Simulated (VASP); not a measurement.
**BaSe (rock salt): computed properties**

The numbers are results of PBEsol GGA, VASP's PBE PAW potentials (set 64) (plane waves; VASP 6.6.1), not measurements.

For BaSe, the space group is Fm-3m (225). The cell is a = b = c = 6.578 Å, α = β = γ = 90.00° and the volume per atom is 35.58 Å³/atom. The band gap (over mesh and band path) is 1.77 eV and the smallest direct gap (over mesh and band path) is 2.00 eV. The Hill bulk modulus is 400 kbar, the Hill shear modulus is 23.1 GPa and the Poisson's ratio is 0.258. The band-edge character comes out as indirect, Γ to X. The density is 5.05 g/cm³, the optical Γ-point spectrum is 108 (×3) cm⁻¹ and the C11 comes out as 93.9 GPa. The C12 is 13.0 GPa and the C44 is 15.6 GPa.

```
BaSe
1.0
    0.00000     3.28915     3.28915
    3.28915     0.00000     3.28915
    3.28915     3.28915     0.00000
Ba Se
1 1
Direct
  0.00000   0.00000   0.00000
  0.50000   0.50000   0.50000
```

Measured: gap 3.42 eV at 2 K (computed value off by -1.65 eV), as given by V. V. Sobolev et al., Journal of Applied Spectroscopy (2017), doi:10.1007/s10812-017-0427-1; a 6.595 Å (computed value off by -0.3 %), as given by M J Lucero et al., Journal of Physics Condensed Matter (2012), arXiv:1111.4515. The calculation is for a static lattice, while the measured a holds thermal and zero-point effects, which are part of the difference.  Unless said otherwise, spin-orbit coupling is left out, though it shifts the bands of the heavy elements here.

The compound is BaSe in the rock salt structure. It was relaxed first. Symmetry was kept, so distortions that lower it aren't found.
